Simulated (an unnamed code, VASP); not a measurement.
# BaSrZr2O6: VASP beside the unnamed code, part 2 of 2

Aim: how closely do two programs agree when they are given the same cell, functional and k mesh? The cell is taken from a series of runs on this material, whose earlier steps may have relaxed, scaled, displaced or heated it; both programs get it as it stands.

VASP 6.6.1 and the unnamed code.

So far. Step 2 (VASP: single point, HSE06): The k-mesh is coarse for exact exchange; levels may shift by about 0.1 eV on a finer one. Harder data sets than Ba_sv exist (the GW ones), and pressures, volumes and forces can shift noticeably with them.

## 3. The unnamed code: single point, HSE06

Level of this step: the unnamed code beside VASP: Kohn-Sham DFT, plane waves, HSE06 (unnamed code).

The unnamed code runs on its PAW soft_1 files.

The same cell, functional and mesh now go to the unnamed code, which takes its cutoff from its data sets.

input.yaml reads:

```yaml
crystal:
  lattice:
    - [4.21676647, -4.2334878, 0.0]
    - [4.21676647, 4.2334878, 0.0]
    - [0.0, 0.0, 4.1010705175]
  atoms:
    - { symbol: Ba, position: [0.0, 0.0, 0.5] }
    - { symbol: Sr, position: [0.5, 0.5, 0.5] }
    - { symbol: Zr, position: [0.5, 0.0, 0.0] }
    - { symbol: Zr, position: [0.0, 0.5, 0.0] }
    - { symbol: O, position: [0.5, 0.0, 0.5] }
    - { symbol: O, position: [0.0, 0.5, 0.5] }
    - { symbol: O, position: [0.2812463572, 0.2812463572, 0.0] }
    - { symbol: O, position: [0.7187536428, 0.7187536428, 0.0] }
    - { symbol: O, position: [0.2251318789, 0.7748681211, 0.0] }
    - { symbol: O, position: [0.7748681211, 0.2251318789, 0.0] }
kpoints:
  mp_grid: { grid: [2, 2, 4] }
  band_path:
    path:
      - [0.0, 0.0, 0.0]
      - [-0.5, 0.5, 0.0]
      - [0.0, 0.0, 0.5]
      - [0.49802901, 0.49802901, 0.5]
      - [-0.49802901, 0.50197099, 0.5]
    npoints: 1
hamiltonian:
  xc: hse06
  pseudopotentials: { kind: paw, paw: { folder: soft_1 } }
scf:
  occupations: { method: fixed }
  n_extra_bands: 7
output:
  eigenvalues: true
```

Run with:

```console
dft run input.yaml --threads 2 --pin off --max-ram 92160MiB --backend cuda --events-out ev --progress --plain --runs-dir out --devices 1 --max-vram 13GiB
```

Numbers of over 12 decimals in the logs are rounded to 6 here.

Output:

```text
scf.n_extra_bands = 7 over 40 filled bands (N_el = 80.0): the run solves 47 bands
GPUs: using 1 of 1 available (devices: 1).
Engine: dft, x86_64-unknown-linux-gnu
Pseudopotentials: kind: paw
Pseudopotential: Ba, paw, valence charge 10, recommended cutoff 420 eV (normal), soft_1/Ba.paw
Pseudopotential: Sr, paw, valence charge 10, recommended cutoff 420 eV (normal), soft_1/Sr.paw
Pseudopotential: Zr, paw, valence charge 12, recommended cutoff 420 eV (normal), soft_1/Zr.paw
Pseudopotential: O, paw, valence charge 6, recommended cutoff 420 eV (normal), soft_1/O.paw
Functional definition: HSE06
  parameter a = 0.25
  parameter omega = 0.11/bohr
  exchange = pbe_x - a*pbe_x_sr(omega) + a*exact_x_sr(omega)
  correlation = pbe_c
davidson cushion auto → on  (no smearing: the cushion is to keep the highest requested band from converging to the state above it; pin scf.eigensolver.cushion to override)
device memory: the entry about to start is reckoned to put 1.4 GiB on a device that reports 43.3 GiB free (of which the cap on the GPU budget leaves the run 13.0 GiB)
GPU FFT provider: cuFFT
GPU libraries: cuBLAS 13.8.2, cuFFT 12.4.0, cuSOLVER 12.3.4
Crystal: 10 atoms, lattice volume = 146.422 Å³
Basis set: ecut = 420 eV, 2849 PW (Γ)
Bands: 47, of which v1, the nominal top of the filled ones, is band 40 counted from 1 (39 counted from 0)
Symmetry: 8 space group operations
Space group: Cmmm (ITA 65), of the structure as read, at distance tolerance 5.3e-5 Å
k-points: 9 of 16
Non-local potential: Ba, projectors of the file, l = 0: 3, l = 1: 2, l = 2: 2, l = 3: 2
Non-local potential: Sr, projectors of the file, l = 0: 3, l = 1: 2, l = 2: 2
Non-local potential: Zr, projectors of the file, l = 0: 3, l = 1: 2, l = 2: 2, l = 3: 1
Non-local potential: O, projectors of the file, l = 0: 2, l = 1: 2, l = 2: 1
PAW form: soft (Blöchl's): semilocal exchange-correlation on the pseudo side does not see the compensation charge
PAW frozen core: Ba, regenerated for the run's functional, and the local potential with it (the file was generated under x = pbe(κ = 0.804, μ = 0.219515), c = pbe(β = 0.066725))
PAW frozen core: Sr, regenerated for the run's functional, and the local potential with it (the file was generated under x = pbe(κ = 0.804, μ = 0.219515), c = pbe(β = 0.066725))
PAW frozen core: Zr, regenerated for the run's functional, and the local potential with it (the file was generated under x = pbe(κ = 0.804, μ = 0.219515), c = pbe(β = 0.066725))
PAW frozen core: O, regenerated for the run's functional, and the local potential with it (the file was generated under x = pbe(κ = 0.804, μ = 0.219515), c = pbe(β = 0.066725))
PAW one-centre angular grid: Ba, 194 points (default); XC on 64 Gauss nodes
PAW one-centre angular grid: Sr, 110 points (default); XC on 64 Gauss nodes
PAW one-centre angular grid: Zr, 590 points (default); XC on 64 Gauss nodes
PAW one-centre angular grid: O, 110 points (default); XC on 96 Gauss nodes
Initial density: superposition of atomic densities (chi_scale 0.1, normalization cell, long waves kept (reshape's long-wave potential 0.01 eV rms))
Initial wavefunctions: pseudopotential atomic-orbital guess
GPU buffer pool allocated for 48000 grid points (all kernels)
GPU transforms: local potential and band sums: pruned to the plane-wave sphere, on 40×40×27
Functional: x = pbe(κ = 0.804, μ = 0.219515), c = pbe(β = 0.066725), warm-up for x = pbe(κ = 0.804, μ = 0.219515) + 0.25 (exact − pbe) at short range (hse, ω = 0.207870 Å⁻¹), c = pbe(β = 0.066725); HSE06 as pw.x's `hse` composes it (authors' and Libxc's form: `xc: wpbeh`)
SCF iter   1: F=—  HF=-21283.820013 eV  |F-HF|=—  |Δ(HF+E_count)|=         —  Δρ=4.70e-2  dr2=2.49e0  ethr=1.00e-1  ⟨swp⟩=5.9  Hψ=1306  notcnv=0
preconditioner: auto → none  [insulator: Δε(μ)=2.758 eV  Ē_g=15.258 eV  n_scr=38 (ndim 8)  ℏωp=26.0 eV  f_vac=0.000]
SCF iter   2: F=—  HF=-21283.898050 eV  |F-HF|=—  |Δ(HF+E_count)|=   7.80e-2  Δρ=2.20e-2  dr2=6.74e-1  ethr=3.11e-3  ⟨swp⟩=6.1  Hψ=1258  notcnv=0  defer=1
SCF iter   3: F=—  HF=-21283.996199 eV  |F-HF|=—  |Δ(HF+E_count)|=   9.81e-2  Δρ=1.80e-2  dr2=2.98e-1  ethr=8.43e-4  ⟨swp⟩=5.4  Hψ=1245  notcnv=0  defer=1
SCF iter   4: F=—  HF=-21283.985224 eV  |F-HF|=—  |Δ(HF+E_count)|=   1.10e-2  Δρ=4.81e-3  dr2=3.11e-2  ethr=3.72e-4  ⟨swp⟩=4.2  Hψ=1112  notcnv=0
SCF iter   5: F=—  HF=-21283.985469 eV  |F-HF|=—  |Δ(HF+E_count)|=   2.44e-4  Δρ=2.05e-3  dr2=5.43e-3  ethr=3.89e-5  ⟨swp⟩=4.2  Hψ=1160  notcnv=0
SCF iter   6: F=—  HF=-21283.986176 eV  |F-HF|=—  |Δ(HF+E_count)|=   7.08e-4  Δρ=1.06e-3  dr2=1.30e-3  ethr=6.79e-6  ⟨swp⟩=4.2  Hψ=1225  notcnv=0
iter 7 solved again at ethr=6.73e-8 eV; its pass at ethr=1.62e-6 eV (dr2=5.38e-5 eV) is discarded
SCF iter   7: F=-21283.986042 eV  HF=-21283.986055 eV  |F-HF|=1.36e-5  |Δ(HF+E_count)|=   1.21e-4  Δρ=2.32e-4  dr2=5.23e-5  ethr=6.73e-8  ⟨swp⟩=4.9  Hψ=2273  notcnv=0
SCF 1 stopped early in 7 iterations: F = -21283.986042 eV  dr2 = 5.23e-5
  greatest PAW one-centre occupation: 0.998 electrons in one spin orbital (limit 2), on the Zr atom at site 3 (counted from 0), in its partial waves of l = 0
device memory: the entry about to start is reckoned to put 2.1 GiB on a device that reports 45.3 GiB free (of which the cap on the GPU budget leaves the run 13.0 GiB)
GPU FFT provider: cuFFT
GPU libraries: cuBLAS 13.8.2, cuFFT 12.4.0, cuSOLVER 12.3.4
Initial density: handed on by an earlier stage of this run
Initial wavefunctions: those handed on with the density
GPU buffer pool allocated for 48000 grid points (all kernels)
GPU transforms: local potential and band sums: pruned to the plane-wave sphere, on 40×40×27
Functional: x = pbe(κ = 0.804, μ = 0.219515) + 0.25 (exact − pbe) at short range (hse, ω = 0.207870 Å⁻¹), c = pbe(β = 0.066725); HSE06 as pw.x's `hse` composes it (authors' and Libxc's form: `xc: wpbeh`)
Exchange kernel: α = 0.2500, screened, ω = 0.2079 Å⁻¹, Wigner–Seitz truncation, v(0) = 996.7930 eV·Å³, q-mesh 2×2×4, nearest image of the exchange supercell L = 11.95 Å, pair-density grid 30×30×24, without the augmentation charges, whose exchange is taken in its separable form by FFT convolution over the k-point mesh (sized by the pseudopotential files, 40×40×30 at the most), smooth part of the exact exchange by density-matrix convolution in up to 2.28 GiB of GPU memory as planned if the GPU has room (build and FFT work areas not counted)
Frozen-core exchange: fock
SCF iter   1: F=—  HF=-21295.329042 eV  |F-HF|=—  |Δ(HF+E_count)|=         —  Δρ=1.05e-2  dr2=2.62e-1  ethr=6.54e-7  ⟨swp⟩=8.4  Hψ=2514  notcnv=0
preconditioner: auto → none  [insulator: Δε(μ)=5.033 eV  Ē_g=14.436 eV  n_scr=38 (ndim 8)  ℏωp=23.8 eV  f_vac=0.001]
SCF iter   2: F=—  HF=-21295.245706 eV  |F-HF|=—  |Δ(HF+E_count)|=   8.33e-2  Δρ=4.60e-3  dr2=2.10e-2  ethr=6.54e-7  ⟨swp⟩=7.0  Hψ=2128  notcnv=0
SCF iter   3: F=—  HF=-21295.282354 eV  |F-HF|=—  |Δ(HF+E_count)|=   3.66e-2  Δρ=2.49e-3  dr2=1.06e-2  ethr=6.54e-7  ⟨swp⟩=5.0  Hψ=1749  notcnv=0
SCF iter   4: F=—  HF=-21295.278677 eV  |F-HF|=—  |Δ(HF+E_count)|=   3.68e-3  Δρ=6.06e-4  dr2=3.63e-4  ethr=6.54e-7  ⟨swp⟩=4.9  Hψ=1556  notcnv=0
SCF iter   5: F=—  HF=-21295.280185 eV  |F-HF|=—  |Δ(HF+E_count)|=   1.51e-3  Δρ=7.44e-4  dr2=7.77e-4  ethr=2.77e-7  ⟨swp⟩=4.3  Hψ=1424  notcnv=0
SCF iter   6: F=—  HF=-21295.280032 eV  |F-HF|=—  |Δ(HF+E_count)|=   1.52e-4  Δρ=4.22e-4  dr2=2.44e-4  ethr=2.77e-7  ⟨swp⟩=4.7  Hψ=1412  notcnv=0
SCF iter   7: F=-21295.279951 eV  HF=-21295.279973 eV  |F-HF|=2.16e-5  |Δ(HF+E_count)|=   5.98e-5  Δρ=1.32e-4  dr2=3.10e-5  ethr=2.77e-7  ⟨swp⟩=3.4  Hψ=1009  notcnv=0
SCF 2 stopped early in 7 iterations: F = -21295.279951 eV  dr2 = 3.10e-5
  greatest PAW one-centre occupation: 1.000 electrons in one spin orbital (limit 2), on the Zr atom at site 3 (counted from 0), in its partial waves of l = 0
hybrid outer 1: dexx = +4.568e-2 eV, tail = 1.01e-4 eV
GPU FFT provider: cuFFT
GPU libraries: cuBLAS 13.8.2, cuFFT 12.4.0, cuSOLVER 12.3.4
GPU buffer pool allocated for 48000 grid points (all kernels)
GPU transforms: local potential and band sums: pruned to the plane-wave sphere, on 40×40×27
Exchange kernel: α = 0.2500, screened, ω = 0.2079 Å⁻¹, Wigner–Seitz truncation, v(0) = 996.7930 eV·Å³, q-mesh 2×2×4, nearest image of the exchange supercell L = 11.95 Å, pair-density grid 30×30×24, without the augmentation charges, whose exchange is taken in its separable form by FFT convolution over the k-point mesh (sized by the pseudopotential files, 40×40×30 at the most), smooth part of the exact exchange by density-matrix convolution in up to 2.28 GiB of GPU memory as planned if the GPU has room (build and FFT work areas not counted)
Frozen-core exchange: fock
SCF iter   1: F=—  HF=-21295.279537 eV  |F-HF|=—  |Δ(HF+E_count)|=         —  Δρ=3.68e-5  dr2=1.60e-6  ethr=6.29e-7  ⟨swp⟩=3.3  Hψ=979  notcnv=0
preconditioner: auto → none  [insulator: Δε(μ)=4.730 eV  Ē_g=14.253 eV  n_scr=38 (ndim 8)  ℏωp=23.8 eV  f_vac=0.002]
SCF iter   2: F=—  HF=-21295.279538 eV  |F-HF|=—  |Δ(HF+E_count)|=   1.06e-6  Δρ=2.42e-5  dr2=7.02e-7  ethr=1.50e-9  ⟨swp⟩=5.3  Hψ=1628  notcnv=0
SCF iter   3: F=—  HF=-21295.279541 eV  |F-HF|=—  |Δ(HF+E_count)|=   3.19e-6  Δρ=3.16e-5  dr2=1.31e-6  ethr=4.95e-10  ⟨swp⟩=5.7  Hψ=1414  notcnv=0  defer=3
SCF iter   4: F=-21295.279541 eV  HF=-21295.279541 eV  |F-HF|=3.89e-8  |Δ(HF+E_count)|=   3.40e-7  Δρ=6.09e-6  dr2=4.35e-8  ethr=4.95e-10  ⟨swp⟩=4.0  Hψ=1351  notcnv=0
SCF 3 converged in 4 iterations: F = -21295.279541 eV  dr2 = 4.35e-8
hybrid outer 2: dexx = +3.163e-6 eV, tail = 1.07e-7 eV, Δε = 3.31e-3 eV (about 1.16e-4 eV left of the loop's levels)
the search or the solves at the SCF's close seem to have found levels that the self-consistency loop had missed (the run counts 2). By its estimate they hold under 1e-12 electrons; where the run keeps them, the occupations were computed again with them
device memory: the entry about to start is reckoned to put 0.8 GiB on a device that reports 49.2 GiB free (of which the cap on the GPU budget leaves the run 13.0 GiB)
NSCF: frozen V_eff on 5 k-points
hybrid SCF converged: 2 outer / 11 inner (+7 warm-up), last move |dexx| = 3.16e-6 eV, tail = 1.07e-7 eV
Stability not checked: this state was not tested for a lower state beside it, because the functional holds exact exchange (a hybrid, or Hartree-Fock), whose exchange loop this test does not read (fock_operator; see scf.lower_state_search)
Free energy (F): -21295.279541 eV
Frozen-core exchange: fock
Harris-Foulkes:  -21295.279541 eV  (|F-HF|=3.89e-8)
Internal energy: -21295.279541 eV  (E = F + TS)
E sigma→0 (E₀):  -21295.279541 eV
Fermi energy:    8.241833 eV
--- Per-component energies (eV) ---
  E_band       = -424.227016
  E_kinetic    = 2045.506599
  E_local      = -4217.306585  (includes V_loc(G=0)·N_el)
  E_nonlocal   = 771.790831
  E_hartree    = 1430.447176
  E_xc         = -897.424967
  E_vxc        = -962.103456  (∫ρ·V_xc dr)
  E_exx        = -222.737400  (= α·E_x^exact, valence–valence)
  E_paw        = -14798.187865  (= ΣΔE_a)
  E_vpaw       = -477.542221  (= ΣTr[D̂ρ^β])
  E_aug_tail   = 0.004520  (compensation charges beyond the density's cutoff)
  E_ewald      = -5405.903433
  E_core_change = -1.468415  (= ΣΔE_core)
  E_smearing   = -0.000000  (= −TS)
  E_closure    = 0.000000  (closes the sum)
  Σ components = -21295.279541   (vs F -21295.279541, Δ=0.00e0)
--- Band table (eV; the first three rows and the last of 9) ---
  k-point 0: bands = [... 36 lower, 7.8674, 7.9158, 7.9211, 7.9377, 12.9708, 13.0092, 13.0280, 14.7748, ... 3 higher]
  k-point 1: bands = [... 36 lower, 7.6723, 7.7566, 7.7726, 8.0591, 13.2120, 14.2881, 14.3564, 15.5070, ... 3 higher]
  k-point 2: bands = [... 36 lower, 7.6673, 8.1638, 8.2377, 8.2418, 13.4581, 15.8517, 15.8629, 15.8792, ... 3 higher]
  k-point 8: bands = [... 36 lower, 7.2425, 7.4484, 8.1270, 8.1620, 15.1005, 15.3676, 15.8120, 15.8670, ... 3 higher]
```

Elapsed: 35 s, on 1 × NVIDIA H100 80GB HBM3 (shared by up to 6 runs) with 2 threads of AMD EPYC 7R13 (Zen 3), shared host; peak memory 1.3 GiB.

In the SCF lines HF is the Harris–Foulkes energy and dr2 the Hartree energy of the density residual, in eV; the loop may stop once dr2 is under the threshold and the program's other checks hold. Hψ counts applications of the Hamiltonian.

## 4. Comparison

Known differences besides the potentials themselves: exact exchange at q = 0 is treated differently, which shows on coarse meshes; VASP keeps PBE cores, the unnamed code makes them for the functional; fixed occupations in the unnamed code, narrow Gaussian smearing in VASP; the cutoff is 420 eV in the unnamed code and 520 eV in VASP; VASP takes a coarser grid for exact exchange (PRECFOCK = Fast). Total energies have different zeros and are not compared.

Both answers:

```
              quantity  unnamed  VASP  difference
gap on the k mesh (eV)   4.729  4.688      +0.041
```

A gap on the mesh is an upper bound, since the band edges may lie between its points.

## 5. Outcome

* difference in gap on the k mesh (single point, HSE06): 0.041 eV

In words: The difference in gap on the k mesh is 0.041 eV (single point, HSE06), within the 0.08 eV picked in this series as the mark of a large difference. Such differences can come from data sets, numerical settings and the points named under the comparisons, not from the functional's error against experiment.

[Lines on the potential files, build, host, timing and source positions are cut from VASP's logs without a mark.]

[Logs are printed without paths, hosts, clocks, repeated set-up lines and the standing remarks that a program may print on its own settings, such as how far it seeks lower states.]

[Hosts, paths, dates, database ids (printed as entryN), source tags and the programs' standing remarks are cut or masked in the printed files.]

[VASP runs that did not converge can be left out without a line of their own.]
